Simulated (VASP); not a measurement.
Here is a VASP 6.6.1 calculation.

Contents of INCAR:

```
  PREC = Accurate
  ENCUT = 520
  EDIFF = 1E-7
  ISMEAR = 0
  SIGMA = 0.15
  LREAL = F
  LASPH = T
  NELM = 100
  ALGO = Fast
  ISIF = 2
  LWAVE = F
  LCHARG = F
  GGA = PS
  NBANDS = 13
```

The input KPOINTS:

```
Automatic mesh
0
Gamma
  15 15 8
```

POSCAR

```
CaMg
1.0
    3.6681185438      0.0000000000      0.0000000000
   -1.8340592719      3.1766838430      0.0000000000
    0.0000000000      0.0000000000      5.6222980000
Ca Mg
1 1
Direct
    0.0000000000      0.0000000000      0.5000000000
    0.6666666667      0.3333333333      0.0000000000
```

Potentials or basis: VASP PAW PBE potentials, release 64 (Ca_sv, Mg).

Command:

```console
$ cat potpaw_PBE.64/Ca_sv/POTCAR potpaw_PBE.64/Mg/POTCAR > POTCAR
$ mpirun -np 1 vasp_std > vasp.out
```

(1) Estimate the band gap on the k mesh.

(2) Estimate the pressure.

## Answers

(1) none (metal or under the smearing width).

(2) -0.7 GPa.

Caveat: the PAW data sets were made with another functional, which shifts forces and pressure a little.

Timing: the PBEsol single point behind this (2 atoms in its input) needed 1.9 min of wall time on one MPI rank of AMD EPYC 7R13 (Zen 3). The host was shared with other jobs, which can slow a run.
